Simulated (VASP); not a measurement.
# LiGa (Fd-3m) in VASP: further runs, part 2 of 3

VASP 6.6.1. The steps go on from the part before.

### Step 4. Single point, PBEsol (13.27 Å³/atom)

This run uses another cell than the first one, of 13.27 Å³/atom.

Contents of INCAR:

```
PREC = Accurate
ENCUT = 520
EDIFF = 1E-6
ISMEAR = 0
SIGMA = 0.1
LREAL = F
LASPH = T
NELM = 60
ALGO = Normal
ISIF = 2
LWAVE = F
LCHARG = F
GGA = PS
NBANDS = 24
```

Contents of KPOINTS:

```
regular mesh
0
Gamma
  12 12 12
```

Contents of POSCAR:

```
LiGa
1.0
    0.0000000000      2.9826121441      2.9826121441
    2.9826121441      0.0000000000      2.9826121441
    2.9826121441      2.9826121441      0.0000000000
Li Ga
2 2
Direct
    0.0000000000      0.0000000000      0.0000000000
    0.2500000000      0.2500000000      0.2500000000
    0.5000000000      0.5000000000      0.5000000000
    0.7500000000      0.7500000000      0.7500000000
```

Potentials or basis: VASP PAW PBE potentials, release 64 (Li_sv, Ga_d).

The run is started by

```console
> cat potpaw_PBE.64/Li_sv/POTCAR potpaw_PBE.64/Ga_d/POTCAR > POTCAR
> mpirun -np 1 vasp_std > vasp.out
```

OUTCAR:

```text
PREC = Accurate
   ENCUT = 520
   EDIFF = 1E-6
   ISMEAR = 0
   LREAL = F
   LASPH = T
   NELM = 60
   ISIF = 2
   GGA = PS

 ion  position               nearest neighbor table
   1  0.000  0.000  0.000-   4 2.58   4 2.58   4 2.58   2 2.58   4 2.58   2 2.58   2 2.58   2 2.58

   2  0.250  0.250  0.250-   1 2.58   1 2.58   1 2.58   1 2.58   3 2.58   3 2.58   3 2.58   3 2.58

   3  0.500  0.500  0.500-   2 2.58   2 2.58   2 2.58   2 2.58   4 2.58   4 2.58   4 2.58   4 2.58

   4  0.750  0.750  0.750-   3 2.58   3 2.58   3 2.58   1 2.58   3 2.58   1 2.58   1 2.58   1 2.58

  LATTYP: Found a face centered cubic cell.
 ALAT       =     5.9652242882

  Lattice vectors:

 A1 = (   0.0000000000,   2.9826121441,   2.9826121441)
 A2 = (   2.9826121441,   0.0000000000,   2.9826121441)
 A3 = (   2.9826121441,   2.9826121441,   0.0000000000)

Analysis of symmetry for initial positions (statically):
=====================================================================
 Subroutine PRICEL returns:
 Original cell was already a primitive cell.

 Routine SETGRP: Setting up the symmetry group for a
 face centered cubic supercell.

 Subroutine GETGRP returns: Found 48 space group operations
 (whereof 24 operations were pure point group operations)
 out of a pool of 48 trial point group operations.

The static configuration has the point symmetry T_d .
 The point group associated with its full space group is O_h .

Analysis of symmetry for dynamics (positions and initial velocities):
=====================================================================
 Subroutine PRICEL returns:
 Original cell was already a primitive cell.

 Routine SETGRP: Setting up the symmetry group for a
 face centered cubic supercell.

 Subroutine GETGRP returns: Found 48 space group operations
 (whereof 24 operations were pure point group operations)
 out of a pool of 48 trial point group operations.

[... 122 lines left out ...]
   IALGO  =     38    algorithm
   IMIX   =      4    mixing-type and parameters
     AMIX     =   0.40;   BMIX     =  1.00
     AMIX_MAG =   1.60;   BMIX_MAG =  1.00
  volume/ion in A,a.u.               =      13.27        89.53
  Fermi-wavevector in a.u.,A,eV,Ry     =   1.383093  2.613667 26.027213  1.912946
  Thomas-Fermi vector in A             =   2.507723
   LORBIT       =      0    0 simple, 1 ext, 2 COOP (PROOUT), +10 PAW based schemes
   GGA     = PS    functional components
   LHFCALC =     F    Hartree Fock is set to
   AEXX    =    0.0000 exact exchange contribution
   IVDW    =     0    specifies the selected vdW correction
   LEPSILON=     F    determine dielectric tensor
   LRPA    =     F    only Hartree local field effects (RPA)
 non-spin polarized calculation
 Gauss-broadening in eV      SIGMA  =   0.10
  energy-cutoff  :      520.00
  volume of cell :       53.07
 maximum number of plane-waves:      1459
   NGX = 15   NGY = 15   NGZ = 15

 number of electron      32.0000047 magnetization

 Free energy of the ion-electron system (eV)
  ---------------------------------------------------
  ext. energy  EPLUGINS =         0.00000000
  ---------------------------------------------------
  free energy    TOTEN  =       -11.92210692 eV

  energy without entropy =      -11.91956694  energy(sigma->0) =      -11.92083693

 E-fermi :   6.4209     XC(G=0): -10.6982

 val. band max:        6.3425136834   @ k =   0.0833   0.0000   0.0000
 cond. band min:       6.4255611510   @ k =   0.5000   0.5000   0.0000
 fundamental gap:      0.0830474676
 Fermi energy:         6.4208549902

 k-point     1 :       0.0000    0.0000    0.0000
  band No.  band energies     occupation
      1     -40.4002      2.00000
      2     -40.3200      2.00000
      3      -9.4703      2.00000
      4      -9.4703      2.00000
      5      -9.4703      2.00000
      6      -9.4430      2.00000
[... 637 lines left out ...]
     23      14.3155      0.00000
     24      17.4004      0.00000

 [... further k-points ...]

------------------------ aborting loop because EDIFF is reached ----------------------------------------

  FORCE on cell =-STRESS in cart. coord.  units (eV):
  Direction    XX          YY          ZZ          XY          YZ          ZX
  --------------------------------------------------------------------------------------
  -------------------------------------------------------------------------------------
  Total        1.8405121      1.8405121      1.8405121     -0.0000000     -0.0000000      0.0000000
  in kB       55.5685299     55.5685299     55.5685299     -0.0000000     -0.0000000      0.0000000
  external PRESSURE =      55.5685299 kB  Pullay stress =       0.0000000 kB

 VOLUME and BASIS-vectors are now :
 -----------------------------------------------------------------------------
  energy-cutoff  :      520.00
  volume of cell :       53.07
      direct lattice vectors                 reciprocal lattice vectors
     0.000000000  2.982612144  2.982612144    -0.167638290  0.167638290  0.167638290
     2.982612144  0.000000000  2.982612144     0.167638290 -0.167638290  0.167638290
     2.982612144  2.982612144  0.000000000     0.167638290  0.167638290 -0.167638290

 POSITION                                       TOTAL-FORCE (eV/Angst)
 -----------------------------------------------------------------------------------
      0.00000      0.00000      0.00000        -0.000000     -0.000000     -0.000000
      1.49131      1.49131      1.49131         0.000000      0.000000     -0.000000
      2.98261      2.98261      2.98261        -0.000000      0.000000     -0.000000
      4.47392      4.47392      4.47392         0.000000      0.000000      0.000000
 -----------------------------------------------------------------------------------
    total drift:                                0.000000     -0.000000      0.000000

  FREE ENERGIE OF THE ION-ELECTRON SYSTEM (eV)
  ---------------------------------------------------
  free  energy   TOTEN  =       -11.9221069242 eV

  energy  without entropy=      -11.9195669388  energy(sigma->0) =      -11.92083693
```

OSZICAR:

```text
N       E                     dE             d eps       ncg     rms          rms(c)
DAV:   1     0.186816090906E+03    0.18682E+03   -0.14629E+04  3536   0.225E+03
DAV:   2     0.959256767587E+01   -0.17722E+03   -0.16933E+03  3656   0.440E+02
DAV:   3    -0.107588567875E+02   -0.20351E+02   -0.20106E+02  5184   0.109E+02
DAV:   4    -0.121323981741E+02   -0.13735E+01   -0.13452E+01  5360   0.227E+01
DAV:   5    -0.121751766978E+02   -0.42779E-01   -0.42763E-01  4504   0.365E+00    0.274E+00
DAV:   6    -0.119641733491E+02    0.21100E+00   -0.42527E-01  4496   0.995E+00    0.127E+00
DAV:   7    -0.119276087419E+02    0.36565E-01   -0.50533E-02  4816   0.243E+00    0.396E-01
DAV:   8    -0.119220482965E+02    0.55604E-02   -0.10779E-02  5928   0.102E+00    0.732E-02
DAV:   9    -0.119220837089E+02   -0.35412E-04   -0.70858E-04  4168   0.164E-01    0.579E-02
DAV:  10    -0.119221232044E+02   -0.39495E-04   -0.12467E-04  5744   0.745E-02    0.281E-02
DAV:  11    -0.119221087610E+02    0.14443E-04   -0.14636E-05  4552   0.249E-02    0.383E-03
DAV:  12    -0.119221072575E+02    0.15035E-05   -0.29929E-06  4568   0.908E-03    0.264E-04
DAV:  13    -0.119221069242E+02    0.33330E-06   -0.39551E-07  2608   0.329E-03
   1 F= -.11922107E+02 E0= -.11920837E+02  d E =-.253999E-02
```

stdout:

```text
POSCAR found type information on POSCAR LiGa
 POSCAR found :  2 types and       4 ions
 scaLAPACK will be used
 -----------------------------------------------------------------------------
|                                                                             |
|                                                                             |
|     You enforced a specific xc type in the INCAR file but a different       |
|     I HOPE YOU KNOW WHAT YOU ARE DOING!                                     |
|                                                                             |
 -----------------------------------------------------------------------------

 LDA part: xc-table for (Slater+PW92), standard interpolation
 POSCAR, INCAR and KPOINTS ok, starting setup
 FFT: planning ... GRIDC
 FFT: planning ... GRID_SOFT
 FFT: planning ... GRID
 WAVECAR not read
 entering main loop
```

Run time: 66 s. Hardware: 1 thread of Intel Xeon Platinum 8488C (Sapphire Rapids), shared host; peak memory 0.22 GiB.

Results:

| Quantity | Value |
| --- | --- |
| Free energy | -11.9221 eV |
| Band gap on the k mesh | zero (bands 16 and 17 overlap by 0.35 eV) |

Caveat: the cutoff is under 1.25 times the usual one of these potentials, so pressure, stress and relaxed cells hold a basis-set (Pulay) error; the PAW data sets were made with another functional, which shifts forces and pressure a little.

(Part 2 of 3 ends here.)

The gap in the log of VASP goes by the Fermi energy; the results here count the filled bands.